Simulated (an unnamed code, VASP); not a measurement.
**Sn24O47 (V_O hop (2.9 A)): VASP beside the unnamed code**

Wanted: the spread between two codes on one cell, functional and k mesh. The cell is taken from a series of runs on this material, whose earlier steps may have relaxed, scaled, displaced or heated it; both programs get it as it stands.

Program: the unnamed code. Level of theory: plane waves, with VASP 6.6.1 beside it; PBEsol. Results are calculated unless marked as measured.

### 1. Starting point

The cell holds 71 atoms: 24 Sn and 47 O. Cell: a = 9.537 Å, b = 9.537 Å, c = 9.637 Å, α = 90.0°, β = 90.0°, γ = 90.0°. It derives from SnO2 (SnO2 (P4_2/mnm)). Nearest the centre at fractional (0.375, 0.472, 0.417): Sn22 at 1.44 Å, O32 at 1.45 Å, O52 at 2.36 Å, Sn3 at 2.58 Å, Sn24 at 2.68 Å, O36 at 2.68 Å, O38 at 2.72 Å, O42 at 2.80 Å.

### 2. VASP: single point, PBEsol, pair 1

A single point takes one fixed geometry, so differences don't come from the geometry; what else differs is listed under the comparison.

Lines of VASP's logs that name or quote its potential files are left out.

Input file INCAR:

```
SYSTEM = Sn24O47
PREC = Accurate
ENCUT = 520
EDIFF = 1E-06
NELM = 120
ISMEAR = 0
SIGMA = 0.01
LREAL = Auto
ALGO = Normal
GGA = PS
NBANDS = 360
LORBIT = 11
LWAVE = .FALSE.
LCHARG = .FALSE.
ISIF = 2
ISYM = 0
LASPH = .TRUE.
GGA_COMPAT = .FALSE.
EFERMI = MIDGAP
KPAR = 4
```

Input file POSCAR:

```
Sn24O47
1.0
    9.5368018790      0.0000000000      0.0000000000
    0.0000000000      9.5368018790      0.0000000000
    0.0000000000      0.0000000000      9.6372846376
Sn O
24 47
Direct
    0.2496425502      0.2502205518      0.1665807631
    0.0002425064      0.0001342254      0.9999384055
    0.2485370424      0.2479475837      0.5000218373
    0.9998815450      0.0003189324      0.3328821695
    0.2498446738      0.2505817693      0.8336083868
    0.9999953435      0.0005105196      0.6670308082
    0.2504708044      0.7500582456      0.1659763135
    0.9992135677      0.5007987397      0.9999708741
    0.2497758634      0.7505821932      0.4999759948
    0.9999533780      0.4991320515      0.3332446697
    0.2502387235      0.7498974217      0.8339935672
    0.9999012434      0.4989841851      0.6666241273
    0.7494511948      0.2510079526      0.1666532919
    0.4995212565      0.0011340372      0.9999275148
    0.7509743861      0.2493482411      0.4999312551
    0.5013525351      0.0004274107      0.3332933197
    0.7492712273      0.2509609886      0.8332091771
    0.5011930789      0.0004116925      0.6666746439
    0.7497783967      0.7505161605      0.1662564373
    0.5011274416      0.4991990484      0.9998995744
    0.7524247291      0.7518221847      0.4998860348
    0.4978534817      0.5022691062      0.3348638499
    0.7501226043      0.7507082712      0.8333317746
    0.4978806040      0.5027311648      0.6648672898
    0.0964233369      0.4030555305      0.1660233828
    0.4024094129      0.0965756006      0.1675862488
    0.1534288548      0.1527796470      0.9998837512
    0.3477020647      0.3462564099      0.0002986840
    0.0960197029      0.4019742875      0.4999417366
    0.4026408206      0.0958781431      0.4999818659
    0.1527182786      0.1523404401      0.3329541848
    0.3440762101      0.3482455816      0.3348690137
    0.0964690144      0.4032265940      0.8340077996
    0.4029950103      0.0973418137      0.8324106343
    0.1529293235      0.1523735956      0.6671657535
    0.3438742576      0.3489708782      0.6651488231
    0.0974711102      0.9029491739      0.1672492678
    0.4033373622      0.5980234631      0.1650680762
    0.1522167592      0.6537038692      0.0000536560
    0.3465812242      0.8481537119      0.9999106432
    0.0977702761      0.9025675420      0.4999765204
    0.1570454774      0.6495101978      0.3337350426
    0.3515373064      0.8427012595      0.3340978663
    0.0973949112      0.9028832257      0.8326888189
    0.4023042923      0.5970838123      0.8348868387
    0.1576273857      0.6488005571      0.6658589294
    0.3507961463      0.8433272378      0.6662216191
    0.5958154472      0.4046285413      0.1692678948
    0.9030357717      0.0974289827      0.1661336469
    0.6514531857      0.1554311720      0.9999775290
    0.8448919762      0.3488868793      0.9998906039
    0.5971361764      0.4032286710      0.4999042088
    0.9037856969      0.0965820179      0.4999251152
    0.6536393566      0.1531375865      0.3329463043
    0.8469286659      0.3469738211      0.3331614398
    0.5956748965      0.4045966943      0.8305031764
    0.9029263261      0.0973850450      0.8337299685
    0.6533938121      0.1533781396      0.6667259111
    0.8471578755      0.3467170129      0.6669139236
    0.5971074241      0.9038970217      0.1658940590
    0.9030418809      0.5973469738      0.1675020800
    0.6541262025      0.6526161326      0.9996146983
    0.8475534204      0.8469791606      0.9999855223
    0.5983227028      0.9042933496      0.4999753270
    0.9045283318      0.5977201020      0.4999160810
    0.6513550846      0.6565175756      0.3347491526
    0.8479615036      0.8474105982      0.3327199622
    0.5972197617      0.9038743529      0.8338582432
    0.9037687037      0.5979475578      0.8323339772
    0.6521812826      0.6562900232      0.6650488686
    0.8480222198      0.8476618801      0.6669567127
```

Input file KPOINTS:

```
Points of the shifted mesh
8
Reciprocal
 0.2500000000  0.2500000000  0.2500000000 1
 0.2500000000  0.2500000000  0.7500000000 1
 0.2500000000  0.7500000000  0.2500000000 1
 0.2500000000  0.7500000000  0.7500000000 1
 0.7500000000  0.2500000000  0.2500000000 1
 0.7500000000  0.2500000000  0.7500000000 1
 0.7500000000  0.7500000000  0.2500000000 1
 0.7500000000  0.7500000000  0.7500000000 1
```

PAW data sets: Sn_d and O (PBE family, release 64).

Started as:

```bash
> mpirun -np 8 vasp_std
```

Numbers of over 12 decimals in the logs are rounded to 6 here.

What it wrote:

```text
[banner, memory and clock lines left out]
running    8 mpi-ranks, on    1 nodes
[...]
|                                                                             |
|           W    W    AA    RRRRR   N    N  II  N    N   GGGG   !!!           |
|           W    W   A  A   R    R  NN   N  II  NN   N  G    G  !!!           |
|           W    W  A    A  R    R  N N  N  II  N N  N  G       !!!           |
|           W WW W  AAAAAA  RRRRR   N  N N  II  N  N N  G  GGG   !            |
|           WW  WW  A    A  R   R   N   NN  II  N   NN  G    G                |
|           W    W  A    A  R    R  N    N  II  N    N   GGGG   !!!           |
|                                                                             |
|     For optimal performance we recommend to set                             |
|       NCORE = 2 up to number-of-cores-per-socket                            |
|     NCORE specifies how many cores store one orbital (NPAR=cpu/NCORE).      |
|     This setting can greatly improve the performance of VASP for DFT.       |
[...]
|                                                                             |
|     You enforced a specific xc type in the INCAR file but a different       |
|     [... a line on the potential file left out ...]
|     I HOPE YOU KNOW WHAT YOU ARE DOING!                                     |
|                                                                             |

 LDA part: xc-table for (Slater+PW92), standard interpolation
 POSCAR, INCAR and KPOINTS ok, starting setup
[...]
entering main loop
       N       E                     dE             d eps       ncg     rms          rms(c)
DAV:   1     0.138338889316E+05    0.13834E+05   -0.23170E+05  5760   0.273E+03
DAV:   2     0.299181567447E+04   -0.10842E+05   -0.10431E+05  5760   0.862E+02
DAV:   3    -0.953690157345E+02   -0.30872E+04   -0.29284E+04  6064   0.350E+02
DAV:   4    -0.510020902799E+03   -0.41465E+03   -0.40520E+03  6696   0.135E+02
[...]
DAV:  14    -0.466935900085E+03    0.23526E-05   -0.65827E-05  8376   0.285E-02    0.122E-02
DAV:  15    -0.466935896649E+03    0.34364E-05   -0.19716E-05  8168   0.179E-02    0.720E-03
DAV:  16    -0.466935896177E+03    0.47170E-06   -0.86755E-06  5536   0.942E-03
   1 F= -.46693590E+03 E0= -.46693590E+03  d E =0.000000E+00
```

Parts of OUTCAR (step 2):

```text
 POSITION                                       TOTAL-FORCE (eV/Angst)
 -----------------------------------------------------------------------------------
      2.38079      2.38630      1.60539         0.002777     -0.011894     -0.021978
      0.00231      0.00128      9.63669        -0.002947     -0.005325      0.001331
      2.37025      2.36463      4.81885        -0.016271     -0.012815      0.021427
      9.53567      0.00304      3.20808        -0.006700      0.006718     -0.007455
      2.38272      2.38975      8.03372         0.010253     -0.001747     -0.009513
      9.53676      0.00487      6.42837        -0.009752      0.001468      0.003958
      2.38869      7.15316      1.59956        -0.001004      0.009035     -0.009445
      9.52930      4.77602      9.63700         0.006491     -0.007634      0.002265
      2.38206      7.15815      4.81841         0.005429     -0.008524      0.003210
      9.53636      4.76012      3.21157        -0.006775      0.000552      0.001328
      2.38648      7.15162      8.03743        -0.007263      0.000320      0.007878
      9.53586      4.75871      6.42445         0.011009      0.005692      0.001169
      7.14737      2.39381      1.60609         0.006015      0.002783      0.001416
      4.76384      0.01082      9.63659         0.004086     -0.005750     -0.000065
[...]
-----------------------------------------------------------------------------------
    total drift:                                0.000724     -0.057421      0.004285

  FREE ENERGIE OF THE ION-ELECTRON SYSTEM (eV)
  ---------------------------------------------------
  free  energy   TOTEN  =      -466.9358961770 eV

  energy  without entropy=     -466.9358961770  energy(sigma->0) =     -466.93589618
```

The run ends at a pressure of 1.21 GPa, with forces up to 0.056 eV/Å.

### 3. The unnamed code: single point, PBEsol, pair 1

The unnamed code runs on its default PAW (the set named soft_2) files.

The same cell, functional and mesh now go to the unnamed code.

Input file input.yaml:

```yaml
crystal:
  lattice:
    - [9.53680188, 0.0, 0.0]
    - [0.0, 9.53680188, 0.0]
    - [0.0, 0.0, 9.63728464]
  atoms:
    - { symbol: Sn, position: [0.24964255, 0.25022055, 0.16658076] }
    - { symbol: Sn, position: [0.00024251, 0.00013423, -6.159e-05] }
    - { symbol: O, position: [0.09642334, 0.40305553, 0.16602338] }
    - { symbol: O, position: [0.40240941, 0.0965756, 0.16758625] }
    - { symbol: O, position: [0.15342885, 0.15277965, -0.00011625] }
    - { symbol: O, position: [0.34770206, 0.34625641, 0.00029868] }
    - { symbol: Sn, position: [0.24853704, 0.24794758, 0.50002184] }
    - { symbol: Sn, position: [-0.00011846, 0.00031893, 0.33288217] }
    - { symbol: O, position: [0.0960197, 0.40197429, 0.49994174] }
    - { symbol: O, position: [0.40264082, 0.09587814, 0.49998187] }
    - { symbol: O, position: [0.15271828, 0.15234044, 0.33295418] }
    - { symbol: O, position: [0.34407621, 0.34824558, 0.33486901] }
    - { symbol: Sn, position: [0.24984467, 0.25058177, 0.83360839] }
    - { symbol: Sn, position: [-4.66e-06, 0.00051052, 0.66703081] }
    - { symbol: O, position: [0.09646901, 0.40322659, 0.8340078] }
    - { symbol: O, position: [0.40299501, 0.09734181, 0.83241063] }
    - { symbol: O, position: [0.15292932, 0.1523736, 0.66716575] }
    - { symbol: O, position: [0.34387426, 0.34897088, 0.66514882] }
    - { symbol: Sn, position: [0.2504708, 0.75005825, 0.16597631] }
    - { symbol: Sn, position: [-0.00078643, 0.50079874, -2.913e-05] }
    - { symbol: O, position: [0.09747111, 0.90294917, 0.16724927] }
    - { symbol: O, position: [0.40333736, 0.59802346, 0.16506808] }
    - { symbol: O, position: [0.15221676, 0.65370387, 5.366e-05] }
    - { symbol: O, position: [0.34658122, 0.84815371, -8.936e-05] }
    - { symbol: Sn, position: [0.24977586, 0.75058219, 0.49997599] }
    - { symbol: Sn, position: [-4.662e-05, 0.49913205, 0.33324467] }
    - { symbol: O, position: [0.09777028, 0.90256754, 0.49997652] }
    - { symbol: O, position: [0.15704548, 0.6495102, 0.33373504] }
    - { symbol: O, position: [0.35153731, 0.84270126, 0.33409787] }
    - { symbol: Sn, position: [0.25023872, 0.74989742, 0.83399357] }
    - { symbol: Sn, position: [-9.876e-05, 0.49898419, 0.66662413] }
    - { symbol: O, position: [0.09739491, 0.90288323, 0.83268882] }
    - { symbol: O, position: [0.40230429, 0.59708381, 0.83488684] }
    - { symbol: O, position: [0.15762739, 0.64880056, 0.66585893] }
    - { symbol: O, position: [0.35079615, 0.84332724, 0.66622162] }
    - { symbol: Sn, position: [0.74945119, 0.25100795, 0.16665329] }
    - { symbol: Sn, position: [0.49952126, 0.00113404, -7.249e-05] }
    - { symbol: O, position: [0.59581545, 0.40462854, 0.16926789] }
    - { symbol: O, position: [0.90303577, 0.09742898, 0.16613365] }
    - { symbol: O, position: [0.65145319, 0.15543117, -2.247e-05] }
    - { symbol: O, position: [0.84489198, 0.34888688, -0.0001094] }
    - { symbol: Sn, position: [0.75097439, 0.24934824, 0.49993126] }
    - { symbol: Sn, position: [0.50135254, 0.00042741, 0.33329332] }
    - { symbol: O, position: [0.59713618, 0.40322867, 0.49990421] }
    - { symbol: O, position: [0.9037857, 0.09658202, 0.49992512] }
    - { symbol: O, position: [0.65363936, 0.15313759, 0.3329463] }
    - { symbol: O, position: [0.84692867, 0.34697382, 0.33316144] }
    - { symbol: Sn, position: [0.74927123, 0.25096099, 0.83320918] }
    - { symbol: Sn, position: [0.50119308, 0.00041169, 0.66667464] }
    - { symbol: O, position: [0.5956749, 0.40459669, 0.83050318] }
    - { symbol: O, position: [0.90292633, 0.09738505, 0.83372997] }
    - { symbol: O, position: [0.65339381, 0.15337814, 0.66672591] }
    - { symbol: O, position: [0.84715788, 0.34671701, 0.66691392] }
    - { symbol: Sn, position: [0.7497784, 0.75051616, 0.16625644] }
    - { symbol: Sn, position: [0.50112744, 0.49919905, -0.00010043] }
    - { symbol: O, position: [0.59710742, 0.90389702, 0.16589406] }
    - { symbol: O, position: [0.90304188, 0.59734697, 0.16750208] }
    - { symbol: O, position: [0.6541262, 0.65261613, -0.0003853] }
    - { symbol: O, position: [0.84755342, 0.84697916, -1.448e-05] }
    - { symbol: Sn, position: [0.75242473, 0.75182218, 0.49988603] }
    - { symbol: Sn, position: [0.49785348, 0.50226911, 0.33486385] }
    - { symbol: O, position: [0.5983227, 0.90429335, 0.49997533] }
    - { symbol: O, position: [0.90452833, 0.5977201, 0.49991608] }
    - { symbol: O, position: [0.65135508, 0.65651758, 0.33474915] }
    - { symbol: O, position: [0.8479615, 0.8474106, 0.33271996] }
    - { symbol: Sn, position: [0.7501226, 0.75070827, 0.83333177] }
    - { symbol: Sn, position: [0.4978806, 0.50273116, 0.66486729] }
    - { symbol: O, position: [0.59721976, 0.90387435, 0.83385824] }
    - { symbol: O, position: [0.9037687, 0.59794756, 0.83233398] }
    - { symbol: O, position: [0.65218128, 0.65629002, 0.66504887] }
    - { symbol: O, position: [0.84802222, 0.84766188, 0.66695671] }
basis:
  ecutwfc: 420
  xc_grid: 2
hamiltonian:
  xc: pbesol
kpoints:
  mp_grid: { grid: [2, 2, 2], shift: [0.5, 0.5, 0.5] }
scf:
  occupations: { method: fixed }
  max_iter: 150
output:
  forces: true
  eigenvalues: true
checkpoint:
  write: "../q0.start.mesh.run"
  compress: false
  write_wavefunctions: false
  write_every: 100000
```

Started as:

```bash
> dft run input.yaml --threads 4 --pin off --max-ram 14131MiB --backend cpu --events-out ev --progress --plain --runs-dir out
```

What it wrote:

```text
Engine: dft, aarch64-unknown-linux-gnu
Pseudopotentials: kind: paw
Pseudopotential: Sn, paw, valence charge 14, recommended cutoff 420 eV (normal), Sn.paw
Pseudopotential: O, paw, valence charge 6, recommended cutoff 420 eV (normal), O.paw
Functional definition: PBEsol
  exchange = pbesol_x
  correlation = pbesol_c
Crystal: 71 atoms, lattice volume = 876.517 Å³
Basis set: ecut = 420 eV, 17113 PW (Γ), exchange–correlation on 128×128×144 points (8 copies of the dense FFT grid, shifted against one another)
Bands: 380, of which v1, the nominal top of the filled ones, is band 309 counted from 1 (308 counted from 0)
Symmetry: 1 space group operations
Space group: P1 (ITA 1), of the structure as read, at distance tolerance 9.6e-5 Å
k-points: 4 of 8 (time reversal used)
Non-local potential: Sn, projectors of the file, l = 0: 2, l = 1: 2, l = 2: 2, l = 3: 2
Non-local potential: O, projectors of the file, l = 0: 2, l = 1: 2, l = 2: 1
PAW form: soft (Blöchl's): semilocal exchange-correlation on the pseudo side does not see the compensation charge
PAW frozen core: Sn, regenerated for the run's functional, and the local potential with it (the file was generated under x = pbe(κ = 0.804, μ = 0.219515), c = pbe(β = 0.066725))
PAW frozen core: O, regenerated for the run's functional, and the local potential with it (the file was generated under x = pbe(κ = 0.804, μ = 0.219515), c = pbe(β = 0.066725))
PAW one-centre angular grid: Sn, 590 points (default); XC on 64 Gauss nodes
PAW one-centre angular grid: O, 110 points (default); XC on 64 Gauss nodes
Initial density: superposition of atomic densities (neutral atoms: chi_scale 0, normalization atom), corrected by the library's trained network
Initial wavefunctions: pseudopotential atomic-orbital guess
Functional: x = pbesol(κ = 0.804, μ = 0.123457), c = pbesol(β = 0.046)
SCF iter   1: F=—  HF=-169155.099365 eV  |F-HF|=—  |Δ(HF+E_count)|=         —  Δρ=1.64e-2  dr2=2.00e0  ethr=1.77e-3  ⟨swp⟩=4.0  Hψ=5474  notcnv=0  defer=274
preconditioner: auto → Resta (q_TF=auto, 2.574 Å⁻¹)  ε∞=3.6  [insulator: Δε(μ)=1.385 eV  Ē_g=19.273 eV  n_scr=250 (ndim 8)  ℏωp=31.2 eV  f_vac=0.029  ε∞_Penn≈3.6]
SCF iter   2: F=—  HF=-169154.560177 eV  |F-HF|=—  |Δ(HF+E_count)|=   5.39e-1  Δρ=3.01e-3  dr2=3.61e-2  ethr=3.24e-4  ⟨swp⟩=2.0  Hψ=2242  notcnv=0  defer=276
SCF iter   3: F=—  HF=-169154.555605 eV  |F-HF|=—  |Δ(HF+E_count)|=   4.57e-3  Δρ=1.36e-3  dr2=9.47e-3  ethr=5.85e-6  ⟨swp⟩=2.0  Hψ=2506  notcnv=0  defer=188
automatic band count: iteration 3 solves 358 bands in place of 380: the levels show a gap, and the empty bands left out lie too high to hold charge; the band table lists the bands solved (type scf.n_extra_bands for more)
SCF iter   4: F=—  HF=-169154.555792 eV  |F-HF|=—  |Δ(HF+E_count)|=   1.87e-4  Δρ=5.20e-4  dr2=1.84e-3  ethr=1.53e-6  ⟨swp⟩=2.5  Hψ=1950  notcnv=0  defer=188
SCF iter   5: F=—  HF=-169154.555828 eV  |F-HF|=—  |Δ(HF+E_count)|=   3.66e-5  Δρ=2.27e-4  dr2=4.52e-4  ethr=2.98e-7  ⟨swp⟩=2.0  Hψ=1988  notcnv=0  defer=176
SCF iter   6: F=—  HF=-169154.555798 eV  |F-HF|=—  |Δ(HF+E_count)|=   3.01e-5  Δρ=4.86e-5  dr2=1.70e-5  ethr=7.31e-8  ⟨swp⟩=2.0  Hψ=1942  notcnv=0  defer=170
SCF iter   7: F=—  HF=-169154.556872 eV  |F-HF|=—  |Δ(HF+E_count)|=   1.07e-3  Δρ=2.95e-5  dr2=6.63e-6  ethr=2.76e-9  ⟨swp⟩=2.0  Hψ=2018  notcnv=0  defer=170
SCF iter   8: F=—  HF=-169154.556871 eV  |F-HF|=—  |Δ(HF+E_count)|=   7.90e-7  Δρ=5.93e-6  dr2=3.07e-7  ethr=1.07e-9  ⟨swp⟩=2.0  Hψ=1958  notcnv=0  defer=170
SCF iter   9: F=-169154.556871 eV  HF=-169154.556871 eV  |F-HF|=2.83e-8  |Δ(HF+E_count)|=   8.88e-8  Δρ=2.78e-6  dr2=6.30e-8  ethr=1.62e-11  ⟨swp⟩=12.5  Hψ=6611  notcnv=0
SCF 1 converged in 9 iterations: F = -169154.556871 eV  dr2 = 6.30e-8
  greatest PAW one-centre occupation: 0.996 electrons in one spin orbital (limit 2), on the Sn atom at site 13 (counted from 0), in its partial waves of l = 2
SCF converged after 9 iterations
Free energy (F): -169154.556871 eV
Harris-Foulkes:  -169154.556871 eV  (|F-HF|=2.83e-8)
Internal energy: -169154.556871 eV  (E = F + TS)
E sigma→0 (E₀):  -169154.556871 eV
Fermi energy:    10.005439 eV
--- Per-component energies (eV) ---
  E_band       = -1686.586430
  E_kinetic    = 12776.007758
  E_local      = -34885.101612  (includes V_loc(G=0)·N_el)
  E_nonlocal   = 1616.979140
  E_hartree    = 18030.360102
  E_xc         = -12453.520188
  E_vxc        = -6648.828442  (∫ρ·V_xc dr)
  E_paw        = -104994.452626  (= ΣΔE_a)
  E_vpaw       = -10606.499044  (= ΣTr[D̂ρ^β])
  E_aug_tail   = 0.116286  (compensation charges beyond the density's cutoff)
  E_ewald      = -49253.440416
  E_core_change = 8.494686  (= ΣΔE_core)
  E_smearing   = -0.000000  (= −TS)
  E_closure    = -0.000000  (closes the sum)
  Σ components = -169154.556871   (vs F -169154.556871, Δ=0.00e0)
--- Forces (eV/Å), atoms counted from 1 ---
[...]
k-point 2: bands = [... 305 lower, 8.4707, 8.5159, 8.8183, 9.9966, 11.3095, 12.0703, 12.4654, 12.5178, ... 45 higher]
  k-point 3: bands = [... 305 lower, 8.4708, 8.5160, 8.8183, 9.9966, 11.3097, 12.0697, 12.4660, 12.5178, ... 45 higher]
```

Elapsed: 80 s, on 4 threads of Arm Neoverse V1, shared host; peak memory 5.4 GiB.

The column dr2 measures how far the density is from self-consistency, as an energy; F and HF (Harris–Foulkes) agree once it is small.

### 4. Comparison

Known differences besides the potentials themselves: fixed occupations in the unnamed code, narrow Gaussian smearing in VASP; the cutoff is 420 eV in the unnamed code and 520 eV in VASP (PREC = Accurate, projectors in real space); the unnamed code makes its cores anew for this functional, VASP keeps those of its PBE data sets. Total energies have different zeros and are not compared.

The two programs side by side:

```tsv
quantity	unnamed code	VASP	difference
gap on the k mesh (eV)	1.304	1.308	-0.004
```

The largest component of a force difference here is 46 meV/Å. A gap on the mesh is an upper bound, since the band edges may lie between its points.

(Part 1 of 2 ends here.)

[Lines on the potential files, build, host, timing and source positions are cut from VASP's logs without a mark.]

[Logs are printed without paths, hosts, clocks, repeated set-up lines and the standing remarks that a program may print on its own settings, such as how far it seeks lower states.]

[Hosts, paths, dates, database ids (printed as entryN), source tags and the programs' standing remarks are cut or masked in the printed files.]

[VASP runs that did not converge can be left out without a line of their own.]
